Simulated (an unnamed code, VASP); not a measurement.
# ZnS (Wurtzite-2H) in two plane-wave programs, part 2 of 2

One calculation is typed for both programs; each brings its own data sets. How far apart do they land? The cell is taken from a series of runs on this material, whose earlier steps may have relaxed, scaled, displaced or heated it; both programs get it as it stands.

VASP 6.6.1 and the unnamed code.

So far: The starting structure; VASP: dielectric response, PBEsol.

## 3. The unnamed code: dielectric response, PBEsol

Level of this step: the unnamed code beside VASP: Kohn-Sham DFT, plane waves, PBEsol (unnamed code).

The unnamed code runs on its PAW soft_1 files.

The same cell, functional and mesh now go to the unnamed code, which takes its cutoff from its data sets.

File input.yaml:

```yaml
crystal:
  lattice:
    - [3.7819340934, 0.0, 0.0]
    - [-1.8909670467, 3.2752510003, 0.0]
    - [0.0, 0.0, 6.2088532734]
  atoms:
    - { symbol: Zn, position: [0.3333333333, 0.6666666667, 0.0054428788] }
    - { symbol: Zn, position: [0.6666666667, 0.3333333333, 0.5054428788] }
    - { symbol: S, position: [0.3333333333, 0.6666666667, 0.3795571212] }
    - { symbol: S, position: [0.6666666667, 0.3333333333, 0.8795571212] }
kpoints:
  mp_grid: { grid: [7, 7, 4] }
scf:
  occupations: { method: fixed }
hamiltonian:
  xc: pbesol
  pseudopotentials: { kind: paw, paw: { folder: soft_1 }, xc_functional: pbe }
dielectric: {}
```

Command:

```bash
> dft run input.yaml --threads 4 --pin off --max-ram 8192MiB --backend cpu --events-out ev --progress --plain --runs-dir out
```

Numbers of over 12 decimals in the logs are rounded to 6 here.

Output:

```text
Engine: dft, x86_64-unknown-linux-gnu
Pseudopotentials: kind: paw
Pseudopotential: Zn, paw, valence charge 12, recommended cutoff 420 eV (normal), soft_1/Zn.paw
Pseudopotential: S, paw, valence charge 6, recommended cutoff 420 eV (normal), soft_1/S.paw
Functional definition: PBEsol
  exchange = pbesol_x
  correlation = pbesol_c
Crystal: 4 atoms, lattice volume = 76.908 Å³
Basis set: ecut = 420 eV, 1521 PW (Γ), exchange–correlation on 54×54×96 points (8 copies of the dense FFT grid, shifted against one another)
Bands: 22, of which v1, the nominal top of the filled ones, is band 18 counted from 1 (17 counted from 0)
Symmetry: 12 space group operations
k-points: 60 of 196 (irreducible under 2 space group operations, time reversal used)
Non-local potential: Zn, projectors of the file, l = 0: 2, l = 1: 2, l = 2: 3, l = 3: 1
Non-local potential: S, projectors of the file, l = 0: 2, l = 1: 2, l = 2: 1
PAW form: soft (Blöchl's): semilocal exchange-correlation on the pseudo side does not see the compensation charge
PAW frozen core: Zn, regenerated for the run's functional, and the local potential with it (the file was generated under x = pbe(κ = 0.804, μ = 0.219515), c = pbe(β = 0.066725))
PAW frozen core: S, regenerated for the run's functional, and the local potential with it (the file was generated under x = pbe(κ = 0.804, μ = 0.219515), c = pbe(β = 0.066725))
PAW one-centre angular grid: Zn, 590 points (default); XC on 64 Gauss nodes
PAW one-centre angular grid: S, 110 points (default); XC on 64 Gauss nodes
Initial density: superposition of atomic densities (chi_scale 0.1, normalization cell, long waves kept (reshape's long-wave potential 0.00 eV rms))
Initial wavefunctions: pseudopotential atomic-orbital guess
Functional: x = pbesol(κ = 0.804, μ = 0.123457), c = pbesol(β = 0.046)
SCF iter   1: F=—  HF=-8335.041987 eV  |F-HF|=—  |Δ(HF+E_count)|=         —  Δρ=3.85e-2  dr2=6.59e-1  ethr=3.10e-3  ⟨swp⟩=5.1  Hψ=6478  notcnv=0  defer=115
preconditioner: auto → Resta (q_TF=auto, 2.404 Å⁻¹)  ε∞=6.3  [insulator: Δε(μ)=2.352 eV  Ē_g=11.002 eV  n_scr=22 (ndim 8)  ℏωp=25.4 eV  f_vac=0.004  ε∞_Penn≈6.3]
SCF iter   2: F=—  HF=-8334.902400 eV  |F-HF|=—  |Δ(HF+E_count)|=   1.40e-1  Δρ=1.59e-2  dr2=1.48e-1  ethr=1.83e-3  ⟨swp⟩=2.2  Hψ=2721  notcnv=0  defer=120
SCF iter   3: F=—  HF=-8334.880372 eV  |F-HF|=—  |Δ(HF+E_count)|=   2.20e-2  Δρ=1.01e-2  dr2=5.00e-2  ethr=4.12e-4  ⟨swp⟩=2.0  Hψ=2400  notcnv=0  defer=120
SCF iter   4: F=—  HF=-8334.868542 eV  |F-HF|=—  |Δ(HF+E_count)|=   1.18e-2  Δρ=2.99e-3  dr2=4.50e-3  ethr=1.39e-4  ⟨swp⟩=2.0  Hψ=2880  notcnv=0  defer=120
SCF iter   5: F=—  HF=-8334.870053 eV  |F-HF|=—  |Δ(HF+E_count)|=   1.51e-3  Δρ=4.64e-4  dr2=2.26e-4  ethr=1.25e-5  ⟨swp⟩=2.4  Hψ=2338  notcnv=0  defer=120
SCF iter   6: F=—  HF=-8334.870317 eV  |F-HF|=—  |Δ(HF+E_count)|=   2.64e-4  Δρ=2.62e-4  dr2=5.88e-5  ethr=6.27e-7  ⟨swp⟩=2.4  Hψ=2479  notcnv=0  defer=118
SCF iter   7: F=—  HF=-8334.870377 eV  |F-HF|=—  |Δ(HF+E_count)|=   5.95e-5  Δρ=7.35e-5  dr2=1.83e-6  ethr=1.63e-7  ⟨swp⟩=2.0  Hψ=2406  notcnv=0  defer=86
SCF iter   8: F=—  HF=-8334.870378 eV  |F-HF|=—  |Δ(HF+E_count)|=   1.26e-6  Δρ=2.00e-5  dr2=1.94e-7  ethr=5.07e-9  ⟨swp⟩=2.2  Hψ=2344  notcnv=0
SCF iter   9: F=—  HF=-8334.870378 eV  |F-HF|=—  |Δ(HF+E_count)|=   1.18e-7  Δρ=2.59e-6  dr2=5.05e-9  ethr=5.39e-10  ⟨swp⟩=2.0  Hψ=2273  notcnv=0
SCF iter  10: F=-8334.870378 eV  HF=-8334.870378 eV  |F-HF|=7.09e-11  |Δ(HF+E_count)|=   3.95e-9  Δρ=3.13e-7  dr2=8.59e-11  ethr=1.00e-12  ⟨swp⟩=5.5  Hψ=7316  notcnv=0
SCF 1 converged in 10 iterations: F = -8334.870378 eV  dr2 = 8.59e-11
  greatest PAW one-centre occupation: 0.983 electrons in one spin orbital (limit 2), on the Zn atom at site 1 (counted from 0), in its partial waves of l = 2
NSCF: frozen V_eff on 6 k-points
DFPT response loops at Γ: preconditioner auto → Resta (q_TF=auto, 2.404 Å⁻¹)  ε∞=5.3 (no band partly filled); β = 1.00, the filter's whole step (`scf.mixing.beta` (0.50) is not read by the response loops at its default; to damp them type it under 1.00, their step now; it binds the ground state too); Broyden in place of MSR1
── the response to a field inside a basis, on 10×10×6 k-points: an SCF that follows is theirs, and a resumed run solves both again ──
Bands: 19, of which v1, the nominal top of the filled ones, is band 18 counted from 1 (17 counted from 0)
k-points: 90 of 600 (irreducible under 4 space group operations, time reversal used)
Initial density: handed on by an earlier stage of this run
Initial wavefunctions: pseudopotential atomic-orbital guess (no wavefunctions were taken with the density)
Eigensolver: Dense (90 Hₖ)
SCF iter   1: F=—  HF=-8334.868185 eV  |F-HF|=—  |Δ(HF+E_count)|=         —  Δρ=1.21e-4  dr2=3.23e-6  ethr=1.00e-1
preconditioner: auto → Resta (q_TF=auto, 2.404 Å⁻¹)  ε∞=8.0  [insulator: Δε(μ)=2.508 eV  Ē_g=9.577 eV  n_scr=22 (ndim 8)  ℏωp=25.4 eV  f_vac=0.032  ε∞_Penn≈8.0]
SCF iter   2: F=—  HF=-8334.868187 eV  |F-HF|=—  |Δ(HF+E_count)|=   1.75e-6  Δρ=1.35e-4  dr2=6.32e-6  ethr=8.97e-9
SCF iter   3: F=—  HF=-8334.868187 eV  |F-HF|=—  |Δ(HF+E_count)|=   3.03e-7  Δρ=2.51e-5  dr2=1.54e-7  ethr=8.97e-9
SCF iter   4: F=-8334.868187 eV  HF=-8334.868187 eV  |F-HF|=3.30e-8  |Δ(HF+E_count)|=   3.05e-7  Δρ=7.46e-6  dr2=1.65e-8  ethr=4.29e-10
SCF 1 converged in 4 iterations: F = -8334.868187 eV  dr2 = 1.65e-8
DFPT response loops at Γ: preconditioner auto → Resta (q_TF=auto, 2.404 Å⁻¹)  ε∞=4.9 (no band partly filled); β = 1.00, the filter's whole step (`scf.mixing.beta` (0.50) is not read by the response loops at its default; to damp them type it under 1.00, their step now; it binds the ground state too); Broyden in place of MSR1
SCF converged after 10 iterations
Free energy (F): -8334.870378 eV
Harris-Foulkes:  -8334.870378 eV  (|F-HF|=7.09e-11)
Internal energy: -8334.870378 eV  (E = F + TS)
E sigma→0 (E₀):  -8334.870378 eV
Fermi energy:    6.029721 eV
--- Per-component energies (eV) ---
  E_band       = 13.627991
  E_kinetic    = 507.764093
  E_local      = -4509.083890  (includes V_loc(G=0)·N_el)
  E_nonlocal   = 1711.347473
  E_hartree    = 1715.308169
  E_xc         = -332.104888
  E_vxc        = -268.628830  (∫ρ·V_xc dr)
  E_paw        = -4904.450659  (= ΣΔE_a)
  E_vpaw       = -858.386849  (= ΣTr[D̂ρ^β])
  E_aug_tail   = -0.000502  (compensation charges beyond the density's cutoff)
  E_ewald      = -2525.368785
  E_core_change = 1.718610  (= ΣΔE_core)
  E_smearing   = -0.000000  (= −TS)
  E_closure    = 0.000000  (closes the sum)
  Σ components = -8334.870378   (vs F -8334.870378, Δ=0.00e0)
--- Band table (eV; the first three rows and the last of 60) ---
  k-point 0: bands = [... 14 lower, 5.0924, 5.9391, 6.0297, 6.0297, 8.1786, 9.0462, 12.2020, 12.2020]
  k-point 1: bands = [... 14 lower, 5.2190, 5.2190, 5.8802, 5.8802, 9.0984, 9.2006, 12.1430, 12.2977]
  k-point 2: bands = [... 14 lower, 5.5382, 5.5382, 5.5382, 5.5382, 9.5234, 9.5234, 12.6619, 12.6619]
  k-point 59: bands = [... 14 lower, 3.1399, 3.5552, 4.4999, 4.8759, 10.0247, 10.8519, 11.5251, 12.1358]
--- Dielectric response (ions clamped): 3 representative field directions + reference, inside a basis on a mesh of 600 k-points (Σ response iterations 15) ---
  ε∞ (high-frequency dielectric tensor):
        5.968221     0.000000     0.000000
        0.000000     5.968221     0.000000
        0.000000     0.000000     6.094820
  Born effective charges Z* (e; rows j = field, columns β = displacement):
    site 0:
         1.88063    0.00000   -0.00000
         0.00000    1.88063    0.00000
         0.00000    0.00000    1.98648
    site 1:
         1.88063    0.00000    0.00000
        -0.00000    1.88063    0.00000
         0.00000    0.00000    1.98648
    site 2:
        -1.88063    0.00000   -0.00000
        -0.00000   -1.88063   -0.00000
        -0.00000   -0.00000   -1.98648
    site 3:
        -1.88063   -0.00000   -0.00000
        -0.00000   -1.88063   -0.00000
         0.00000   -0.00000   -1.98648
  Z* charge neutrality: 1.530e-3 e pre-enforcement
  solved inside a basis spanned on kpoints, on 10×10×6 k-points, its susceptibility summed on 14×14×8: ε∞ is read to err by 1.7e-2, Z* by 1.4e-2 e (field_mesh: kpoints solves on kpoints); Z* is corrected for what the basis lacks
```

Elapsed: 22 s, on 4 threads of Intel Xeon Platinum 8581C at 2.10GHz (Emerald Rapids), shared host; peak memory 0.89 GiB.

The column dr2 measures how far the density is from self-consistency, as an energy; F and HF (Harris–Foulkes) agree once it is small.

## 4. Comparison

Known differences besides the potentials themselves: fixed occupations in the unnamed code, narrow Gaussian smearing in VASP; VASP's response is taken on the typed mesh, the unnamed code refines its own for the field response alone; the cutoff is 420 eV in the unnamed code and 400 eV in VASP; the unnamed code makes its cores anew for this functional, VASP keeps those of its PBE data sets. Total energies have different zeros and are not compared.

Both answers:

| quantity | unnamed code | VASP | difference |
| --- | --- | --- | --- |
| ε∞ xx | 5.97 | 6.10 | -2.18 % |
| ε∞ yy | 5.97 | 6.10 | -2.18 % |
| ε∞ zz | 6.09 | 6.15 | -0.83 % |

## 5. VASP: dielectric response, LDA

The response to a field tests empty states and converges slowly with the mesh. The cell compared in this pair holds 78.41 Å³, against 76.91 Å³ for the pair before.

File INCAR:

```
SYSTEM = ZnS
PREC = Accurate
ENCUT = 400
EDIFF = 1E-08
NELM = 120
ISMEAR = 0
SIGMA = 0.01
LREAL = .FALSE.
ALGO = Normal
GGA = CA
NBANDS = 24
LORBIT = 11
LWAVE = .FALSE.
LCHARG = .FALSE.
ISIF = 2
LEPSILON = .TRUE.
LASPH = .TRUE.
GGA_COMPAT = .FALSE.
EFERMI = MIDGAP
KPAR = 2
```

File POSCAR:

```
ZnS
1.0
    3.8110000000      0.0000000000      0.0000000000
   -1.9055000000      3.3004228138      0.0000000000
    0.0000000000      0.0000000000      6.2340000000
Zn S
2 2
Direct
    0.3333333333      0.6666666667      0.0000000000
    0.6666666667      0.3333333333      0.5000000000
    0.3333333333      0.6666666667      0.3850000000
    0.6666666667      0.3333333333      0.8850000000
```

File KPOINTS:

```
Automatic mesh
0
Gamma
7 7 4
0 0 0
```

Potentials, in the order of the species: Zn and S (LDA family, release 64).

Command:

```bash
> mpirun -np 2 vasp_std
```

Output:

```text
[banner, memory and clock lines left out]
running    2 mpi-ranks, on    1 nodes
[...]
LDA part: xc-table for (Slater(with rela. corr.)+CA(PZ))
 , standard interpolation
 POSCAR, INCAR and KPOINTS ok, starting setup
[...]
entering main loop
       N       E                     dE             d eps       ncg     rms          rms(c)
DAV:   1     0.206798783339E+03    0.20680E+03   -0.14959E+04  1152   0.151E+03
DAV:   2     0.669383883503E+00   -0.20613E+03   -0.20008E+03  1240   0.324E+02
DAV:   3    -0.168635879948E+02   -0.17533E+02   -0.17447E+02  1464   0.101E+02
DAV:   4    -0.171864484171E+02   -0.32286E+00   -0.32273E+00  1320   0.142E+01
[...]
DAV:  13    -0.163324317058E+02   -0.30289E-06   -0.18118E-06  1432   0.957E-03    0.338E-03
DAV:  14    -0.163324317624E+02   -0.56521E-07   -0.65656E-08  1384   0.210E-03    0.213E-03
DAV:  15    -0.163324317591E+02    0.32760E-08   -0.20036E-08  1048   0.296E-03
   1 F= -.16332432E+02 E0= -.16332432E+02  d E =0.000000E+00
[...]
RMM:  13    -0.119368131685E+01    0.39939E-06    0.38363E-07  3570   0.227E-04    0.160E-05
RMM:  14    -0.119368133199E+01   -0.15141E-07    0.34438E-07  2748   0.165E-04    0.658E-06
 change of polarisation eV/A/(eV/A) component  2 :    -0.483     2.270     0.000
 dielectric tensor                  component  2 :    -1.114     6.240     0.000
 Linear response to external field, progress :
  Direction:   3
       N       E                     dE             d eps       ncg     rms          rms(c)
RMM:   1    -0.117340886078E+01   -0.11734E+01   -0.47162E+00  1650   0.466E+00
RMM:   2    -0.123833892148E+01   -0.64930E-01   -0.32291E-02  2018   0.103E+00    0.205E+00
RMM:   3    -0.116461280562E+01    0.73726E-01   -0.82565E-02  1878   0.123E+00    0.107E+00
RMM:   4    -0.118025845679E+01   -0.15646E-01   -0.74706E-02  1997   0.114E+00    0.261E-01
[...]
RMM:  12    -0.119505796371E+01    0.22614E-05   -0.16007E-07  1996   0.361E-04    0.427E-05
RMM:  13    -0.119505831947E+01   -0.35576E-06   -0.10296E-07  1478   0.181E-04    0.144E-05
RMM:  14    -0.119505839219E+01   -0.72724E-07   -0.40266E-08  1074   0.129E-04    0.814E-06
 change of polarisation eV/A/(eV/A) component  3 :    -0.184    -0.167     2.269
 dielectric tensor                  component  3 :    -0.426    -0.386     6.236
 Born effective charges drift removed
```

From OUTCAR (step 5):

```text
  Total       -1.6697046     -1.6697046     -2.4322652      0.0000000      0.0000000      0.0000000
  in kB      -34.1173196    -34.1173196    -49.6988329      0.0000000      0.0000000      0.0000000
  external PRESSURE =     -39.3111574 kB  Pullay stress =       0.0000000 kB

 POSITION                                       TOTAL-FORCE (eV/Angst)
 -----------------------------------------------------------------------------------
     -0.00000      2.20028      0.00000        -0.000000     -0.000000      0.297964
      1.90550      1.10014      3.11700        -0.000000      0.000000      0.297964
     -0.00000      2.20028      2.40009         0.000000     -0.000000     -0.297964
      1.90550      1.10014      5.51709        -0.000000      0.000000     -0.297964
 -----------------------------------------------------------------------------------
    total drift:                               -0.000000     -0.000000     -0.000121

 MACROSCOPIC STATIC DIELECTRIC TENSOR (including local field effects in DFT)
 ------------------------------------------------------
           6.239618    -0.000000     0.000000
          -0.000000     6.239618    -0.000000
          -0.000000     0.000000     6.236391
 ------------------------------------------------------

[... 1 part as in an earlier step ...]

[... 1 further part left out ...]
```

## 6. The unnamed code: dielectric response, LDA

The same cell, functional (in two slightly different forms) and mesh now go to the unnamed code, which takes its cutoff from its data sets.

The cell is taken from a series of runs on this material, whose earlier steps may have relaxed, scaled, displaced or heated it; both programs get it as it stands.

File input.yaml:

```yaml
crystal:
  lattice:
    - [3.811, 0.0, 0.0]
    - [-1.9055, 3.3004228138, 0.0]
    - [0.0, 0.0, 6.234]
  atoms:
    - { symbol: Zn, position: [0.3333333333, 0.6666666667, 0.0] }
    - { symbol: Zn, position: [0.6666666667, 0.3333333333, 0.5] }
    - { symbol: S, position: [0.3333333333, 0.6666666667, 0.385] }
    - { symbol: S, position: [0.6666666667, 0.3333333333, 0.885] }
kpoints:
  mp_grid: { grid: [7, 7, 4] }
scf:
  occupations: { method: fixed }
hamiltonian:
  xc: lda
  pseudopotentials: { kind: paw, paw: { folder: soft_1 }, xc_functional: pbe }
dielectric: {}
```

Command:

```bash
> dft run input.yaml --threads 4 --pin off --max-ram 8192MiB --backend cpu --events-out ev --progress --plain --runs-dir out
```

Output:

```text
[...]
Crystal: 4 atoms, lattice volume = 78.411 Å³
Basis set: ecut = 420 eV, 1521 PW (Γ), exchange–correlation on 54×54×96 points (8 copies of the dense FFT grid, shifted against one another)
Bands: 22, of which v1, the nominal top of the filled ones, is band 18 counted from 1 (17 counted from 0)
Symmetry: 12 space group operations
k-points: 60 of 196 (irreducible under 2 space group operations, time reversal used)
[...]
site 0:
         1.91346   -0.00000   -0.00000
         0.00000    1.91346    0.00000
        -0.00000    0.00000    2.02801
    site 1:
         1.91346   -0.00000   -0.00000
        -0.00000    1.91346   -0.00000
[...]
site 2:
[...]
0.00000    0.00000   -2.02801
    site 3:
        -1.91346    0.00000    0.00000
         0.00000   -1.91346   -0.00000
         0.00000   -0.00000   -2.02801
  Z* charge neutrality: 1.683e-3 e pre-enforcement
[...]
[key lines of the parts left out:]
SCF converged after 10 iterations
Free energy (F): -8234.797277 eV
Fermi energy:    5.572766 eV
```

Elapsed: 21 s, on 4 threads of Intel Xeon Platinum 8581C at 2.10GHz (Emerald Rapids), shared host; peak memory 0.87 GiB.

## 7. Comparison

What differs besides the data sets and the points named for the pairs above, as far as they apply: the two LDA forms differ slightly; VASP's log shows a relativistic correction to its local exchange, the unnamed code's none. Total energies have different zeros and are not compared.

The two programs side by side:

| quantity | unnamed code | VASP | difference |
| --- | --- | --- | --- |
| ε∞ xx | 6.11 | 6.24 | -2.13 % |
| ε∞ yy | 6.11 | 6.24 | -2.13 % |
| ε∞ zz | 6.17 | 6.24 | -1.00 % |

## 8. Outcome

| Quantity | Value |
| --- | --- |
| difference in ε∞ xx (dielectric response, PBEsol) | -2.2 % |
| difference in ε∞ xx (dielectric response, LDA) | -2.1 % |

What this shows: The difference in ε∞ xx is -2.2 % (dielectric response, PBEsol), within the 5 % picked in this series as the mark of a large difference. How closely two codes agree says nothing of how well the functional describes the real material.

[Lines on the potential files, build, host, timing and source positions are cut from VASP's logs without a mark.]

[Logs are printed without paths, hosts, clocks, repeated set-up lines and the standing remarks that a program may print on its own settings, such as how far it seeks lower states.]

[Hosts, paths, dates, database ids (printed as entryN), source tags and the programs' standing remarks are cut or masked in the printed files.]

[VASP runs that did not converge can be left out without a line of their own.]
